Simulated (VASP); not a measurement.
# CdAg (P4/mmm) in VASP: a series of runs

The runs below take CdAg through electric field gradients, with PBEsol.

Everything below comes from runs of VASP 6.6.1. Logs are shortened: lines on timing, memory, paths and dates and some standing lists are left out, and cuts for length are marked.

### 1 The cell of the first run

It takes space group P4/mmm (No. 123, tetragonal). Conventional cell: a = 3.330 Å, b = 3.330 Å, c = 3.297 Å, α = 90.00°, β = 90.00°, γ = 90.00°. Within 3.8 Å of Cd (site symmetry 4/mmm) lie 8 Ag at 2.87 Å and 6 Cd at 3.30 to 3.33 Å. Within 3.8 Å of Ag (site symmetry 4/mmm) lie 8 Cd at 2.87 Å and 6 Ag at 3.30 to 3.33 Å.

### 2 Electric field gradients, PBEsol (zz strain of -1 %)

Contents of INCAR:

```
SYSTEM = CdAg
PREC = Accurate ; ENCUT = 400
EDIFF = 1E-8 ; ISMEAR = -1
SIGMA = 0.05 ; LREAL = .False.
LASPH = .True. ; NELM = 120
ALGO = Normal ; ISIF = 2
LWAVE = .False. ; LCHARG = .False.
GGA = PS ; LEFG = .True.
NBANDS = 18 ; GGA_COMPAT = .False.
```

Contents of KPOINTS:

```
regular mesh
0
Gamma
  12 12 12
  0 0 0
```

Contents of POSCAR:

```
CdAg
1.0
    3.3300000000      0.0000000000      0.0000000000
    0.0000000000      3.3300000000      0.0000000000
    0.0000000000      0.0000000000      3.2967000000
Cd Ag
1 1
Direct
    0.5000000000      0.5000000000      0.5000000000
    0.0000000000      0.0000000000      0.0000000000
```

Potentials or basis: VASP PAW PBE potentials, release 64 (Cd, Ag).

The run is started by

```sh
cat potpaw_PBE.64/Cd/POTCAR potpaw_PBE.64/Ag/POTCAR > POTCAR
mpirun -np 1 vasp_std > vasp.out
```

OUTCAR:

```text
SYSTEM = CdAg
   PREC = Accurate
   ENCUT = 400
   EDIFF = 1E-8
   ISMEAR = -1
   LREAL = .False.
   LASPH = .True.
   NELM = 120
   ISIF = 2
   GGA = PS

 ion  position               nearest neighbor table
   1  0.500  0.500  0.500-   2 2.87   2 2.87   2 2.87   2 2.87   2 2.87   2 2.87   2 2.87   2 2.87

   2  0.000  0.000  0.000-   1 2.87   1 2.87   1 2.87   1 2.87   1 2.87   1 2.87   1 2.87   1 2.87

  LATTYP: Found a simple tetragonal cell.
 ALAT       =     3.3300000000
 C/A-ratio  =     0.9900000000

  Lattice vectors:

 A1 = (   3.3300000000,   0.0000000000,   0.0000000000)
 A2 = (   0.0000000000,   3.3300000000,   0.0000000000)
 A3 = (   0.0000000000,   0.0000000000,   3.2967000000)

Analysis of symmetry for initial positions (statically):
=====================================================================
 Subroutine PRICEL returns:
 Original cell was already a primitive cell.

 Routine SETGRP: Setting up the symmetry group for a
 simple tetragonal supercell.

 Subroutine GETGRP returns: Found 16 space group operations
 (whereof 16 operations were pure point group operations)
 out of a pool of 16 trial point group operations.

The static configuration has the point symmetry D_4h.

Analysis of symmetry for dynamics (positions and initial velocities):
=====================================================================
 Subroutine PRICEL returns:
 Original cell was already a primitive cell.

 Routine SETGRP: Setting up the symmetry group for a
 simple tetragonal supercell.

 Subroutine GETGRP returns: Found 16 space group operations
 (whereof 16 operations were pure point group operations)
 out of a pool of 16 trial point group operations.

The dynamic configuration has the point symmetry D_4h.

 Subroutine INISYM returns: Found 16 space group operations
 (whereof 16 operations are pure point group operations),
 and found     1 'primitive' translations

----------------------------------------------------------------------------------------

                                     Primitive cell

  volume of cell :      36.5568

  direct lattice vectors                    reciprocal lattice vectors
[... 121 lines left out ...]
 maximum number of plane-waves:       683
 NGX is ok and might be reduce to    24
   NGX = 11   NGY = 11   NGZ = 11

 number of electron      23.0000008 magnetization

 Free energy of the ion-electron system (eV)
  ---------------------------------------------------
  ext. energy  EPLUGINS =         0.00000000
  ---------------------------------------------------
  free energy    TOTEN  =        -4.65319765 eV

  energy without entropy =       -4.64854430  energy(sigma->0) =       -4.65087098

 E-fermi :   5.7270     XC(G=0): -12.0817

 val. band max:        5.7207354052   @ k =   0.4167   0.2500   0.5000
 cond. band min:       5.7389197324   @ k =   0.3333   0.3333   0.5000
 fundamental gap:      0.0181843273
 Fermi energy:         5.7270072265

 k-point     1 :       0.0000    0.0000    0.0000
  band No.  band energies     occupation
      1      -3.6519      2.00000
      2      -3.6424      2.00000
      3      -3.1435      2.00000
      4      -2.9256      2.00000
      5      -2.9074      2.00000
      6      -2.9074      2.00000
[... 481 lines left out ...]
      5      -2.7240      2.00000
      6      -0.2115      2.00000
[... 10 lines left out ...]
     17      18.3020      0.00000
     18      18.8076      0.00000

 [... further k-points ...]

------------------------ aborting loop because EDIFF is reached ----------------------------------------

  FORCE on cell =-STRESS in cart. coord.  units (eV):
  Direction    XX          YY          ZZ          XY          YZ          ZX
  --------------------------------------------------------------------------------------
  -------------------------------------------------------------------------------------
  Total       -0.2702319     -0.2702319     -0.1934371      0.0000000     -0.0000000      0.0000000
  in kB      -11.8434781    -11.8434781     -8.4777842      0.0000000     -0.0000000      0.0000000
  external PRESSURE =     -10.7215801 kB  Pullay stress =       0.0000000 kB

 VOLUME and BASIS-vectors are now :
 -----------------------------------------------------------------------------
  energy-cutoff  :      400.00
  volume of cell :       36.56
      direct lattice vectors                 reciprocal lattice vectors
     3.330000000  0.000000000  0.000000000     0.300300300  0.000000000  0.000000000
     0.000000000  3.330000000  0.000000000     0.000000000  0.300300300  0.000000000
     0.000000000  0.000000000  3.296700000     0.000000000  0.000000000  0.303333637

 POSITION                                       TOTAL-FORCE (eV/Angst)
 -----------------------------------------------------------------------------------
      1.66500      1.66500      1.64835         0.000000      0.000000      0.000000
      0.00000      0.00000      0.00000         0.000000      0.000000      0.000000
 -----------------------------------------------------------------------------------
    total drift:                                0.000000      0.000000     -0.000000

  FREE ENERGIE OF THE ION-ELECTRON SYSTEM (eV)
  ---------------------------------------------------
  free  energy   TOTEN  =        -4.6531976547 eV

  energy  without entropy=       -4.6485442986  energy(sigma->0) =       -4.65087098

 Electric field gradients (V/A^2)
---------------------------------------------------------------------
 ion       V_xx      V_yy      V_zz      V_xy      V_xz      V_yz
---------------------------------------------------------------------
   1       0.950     0.950    -1.899     0.000    -0.000    -0.000
   2       1.323     1.323    -2.646     0.000     0.000     0.000
---------------------------------------------------------------------

 Electric field gradients after diagonalization (V/A^2)
 (convention: |V_zz| > |V_xx| > |V_yy|)
----------------------------------------------------------------------
 ion       V_xx      V_yy      V_zz     asymmetry (V_yy - V_xx)/ V_zz
----------------------------------------------------------------------
   1       0.950     0.950    -1.899       0.000
   2       1.323     1.323    -2.646       0.000
----------------------------------------------------------------------

           NMR quadrupolar parameters

 Cq : quadrupolar parameter    Cq=e*Q*V_zz/h
 eta: asymmetry parameters     (V_yy - V_xx)/ V_zz
 Q  : nuclear electric quadrupole moment in mb (millibarn)
----------------------------------------------------------------------
 ion       Cq(MHz)       eta       Q (mb)
----------------------------------------------------------------------
   1      -0.005       0.000       1.000
   2      -0.006       0.000       1.000
----------------------------------------------------------------------
```

stdout:

```text
POSCAR found type information on POSCAR CdAg
 POSCAR found :  2 types and       2 ions
 scaLAPACK will be used
 -----------------------------------------------------------------------------
|                                                                             |
|                                                                             |
|     You enforced a specific xc type in the INCAR file but a different       |
|     I HOPE YOU KNOW WHAT YOU ARE DOING!                                     |
|                                                                             |
 -----------------------------------------------------------------------------

 LDA part: xc-table for (Slater+PW92), standard interpolation
 POSCAR, INCAR and KPOINTS ok, starting setup
 FFT: planning ... GRIDC
 FFT: planning ... GRID_SOFT
 FFT: planning ... GRID
 WAVECAR not read
 entering main loop
ion   1

ion   2
```

It took 70 s on 1 thread of Intel Xeon 8481C, shared host; peak memory 0.21 GiB.

Results:

```
Free energy                             : -4.6532 eV
Pressure                                : -1.1 GPa
Band gap on the k mesh                  : zero (an odd number of electrons rules out a gap without spin polarisation)
Largest electric field gradient by atom : Cd -1.9; Ag -2.6 V/Å²
```

Electric field gradients, principal values (V/Å²):
```
atom  least  middle  greatest (by size)
1 Cd  0.950   0.950              -1.899
2 Ag  1.323   1.323              -2.646
```

Caveat: the cell differs from its parent crystal (zz strain of -1 %); without QUAD_EFG the Cq values of the log hold for a quadrupole moment of 1 mb, not for the nuclei; the PAW data sets were made with another functional, which shifts forces and pressure a little.

### 3 Electric field gradients, PBEsol (zz strain of +1 %)

Contents of INCAR:

```
PREC = Accurate
ENCUT = 400
EDIFF = 1E-8
ISMEAR = -1
SIGMA = 0.05
LREAL = F
LASPH = T
NELM = 120
ALGO = Normal
ISIF = 2
LWAVE = F
LCHARG = F
GGA = PS
LEFG = T
NBANDS = 18
GGA_COMPAT = F
```

Contents of KPOINTS:

```
regular mesh
0
Gamma
  12 12 12
```

Edit POSCAR of step 2 so:

```diff
@@ -4,3 +4,3 @@
     0.0000000000      3.3300000000      0.0000000000
-    0.0000000000      0.0000000000      3.2967000000
+    0.0000000000      0.0000000000      3.3633000000
 Cd Ag
```

Potentials or basis: VASP PAW PBE potentials, release 64 (Cd, Ag).

The run is started by

```sh
cat potpaw_PBE.64/Cd/POTCAR potpaw_PBE.64/Ag/POTCAR > POTCAR
mpirun -np 1 vasp_std > vasp.out
```

OUTCAR:

```text
PREC = Accurate
   ENCUT = 400
   EDIFF = 1E-8
   ISMEAR = -1
   LREAL = F
   LASPH = T
   NELM = 120
   ISIF = 2
   GGA = PS

 ion  position               nearest neighbor table
   1  0.500  0.500  0.500-   2 2.89   2 2.89   2 2.89   2 2.89   2 2.89   2 2.89   2 2.89   2 2.89

   2  0.000  0.000  0.000-   1 2.89   1 2.89   1 2.89   1 2.89   1 2.89   1 2.89   1 2.89   1 2.89

  LATTYP: Found a simple tetragonal cell.
 ALAT       =     3.3300000000
 C/A-ratio  =     1.0100000000

  Lattice vectors:

 A1 = (   3.3300000000,   0.0000000000,   0.0000000000)
 A2 = (   0.0000000000,   3.3300000000,   0.0000000000)
[... 717 lines left out ...]
  free  energy   TOTEN  =        -4.6475046908 eV

  energy  without entropy=       -4.6429313889  energy(sigma->0) =       -4.64521804

 Electric field gradients (V/A^2)
---------------------------------------------------------------------
 ion       V_xx      V_yy      V_zz      V_xy      V_xz      V_yz
---------------------------------------------------------------------
   1      -0.589    -0.589     1.177     0.000    -0.000    -0.000
   2      -1.035    -1.035     2.070    -0.000     0.000    -0.000
---------------------------------------------------------------------

 Electric field gradients after diagonalization (V/A^2)
 (convention: |V_zz| > |V_xx| > |V_yy|)
----------------------------------------------------------------------
 ion       V_xx      V_yy      V_zz     asymmetry (V_yy - V_xx)/ V_zz
----------------------------------------------------------------------
   1      -0.589    -0.589     1.177       0.000
   2      -1.035    -1.035     2.070       0.000
----------------------------------------------------------------------

           NMR quadrupolar parameters

 Cq : quadrupolar parameter    Cq=e*Q*V_zz/h
 eta: asymmetry parameters     (V_yy - V_xx)/ V_zz
 Q  : nuclear electric quadrupole moment in mb (millibarn)
----------------------------------------------------------------------
 ion       Cq(MHz)       eta       Q (mb)
----------------------------------------------------------------------
   1       0.003       0.000       1.000
   2       0.005       0.000       1.000
----------------------------------------------------------------------
```

stdout:

```text
POSCAR found type information on POSCAR CdAg
 POSCAR found :  2 types and       2 ions
 scaLAPACK will be used
 -----------------------------------------------------------------------------
|                                                                             |
|                                                                             |
|     You enforced a specific xc type in the INCAR file but a different       |
|     I HOPE YOU KNOW WHAT YOU ARE DOING!                                     |
|                                                                             |
 -----------------------------------------------------------------------------

 LDA part: xc-table for (Slater+PW92), standard interpolation
 POSCAR, INCAR and KPOINTS ok, starting setup
 FFT: planning ... GRIDC
 FFT: planning ... GRID_SOFT
 FFT: planning ... GRID
 WAVECAR not read
 entering main loop
ion   1

ion   2
```

It took 64 s on 1 thread of Intel Xeon 8481C, shared host; peak memory 0.21 GiB.

What came out:

```
Free energy                             : -4.6475 eV
Pressure                                : -2.8 GPa
Band gap on the k mesh                  : zero (an odd number of electrons rules out a gap without spin polarisation)
Largest electric field gradient by atom : Cd +1.2; Ag +2.1 V/Å²
```

Levels at points of the mesh, in eV from the Fermi level:
| k point | band 9 | band 10 | band 11 | band 12 | band 13 | band 14 | band 15 | band 16 |
| --- | --- | --- | --- | --- | --- | --- | --- | --- |
| (0.00, 0.00, 0.00) | -4.23 | -4.23 | -4.23 | 4.85 | 5.13 | 5.13 | 9.48 | 10.72 |
| (0.50, 0.00, 0.00) | -4.87 | -4.62 | -4.40 | -2.78 | 10.14 | 10.39 | 10.52 | 10.79 |
| (0.50, 0.50, 0.00) | -4.34 | -3.97 | -1.36 | -1.36 | 1.45 | 1.93 | 11.08 | 11.73 |
| (0.00, 0.00, 0.50) | -4.87 | -4.72 | -4.38 | -2.87 | 10.30 | 10.30 | 10.71 | 10.71 |
| (0.50, 0.00, 0.50) | -4.32 | -3.99 | -1.42 | -1.40 | 1.37 | 1.83 | 11.29 | 11.90 |
| (0.50, 0.50, 0.50) | -3.97 | -3.95 | 2.36 | 4.15 | 4.15 | 4.19 | 4.28 | 4.28 |

Electric field gradients, principal values (V/Å²):
```tsv
atom	least	middle	greatest (by size)
1 Cd	-0.589	-0.589	1.177
2 Ag	-1.035	-1.035	2.070
```

Caveat: the cell differs from its parent crystal (zz strain of +1 %); without QUAD_EFG the Cq values of the log hold for a quadrupole moment of 1 mb, not for the nuclei; the PAW data sets were made with another functional, which shifts forces and pressure a little.
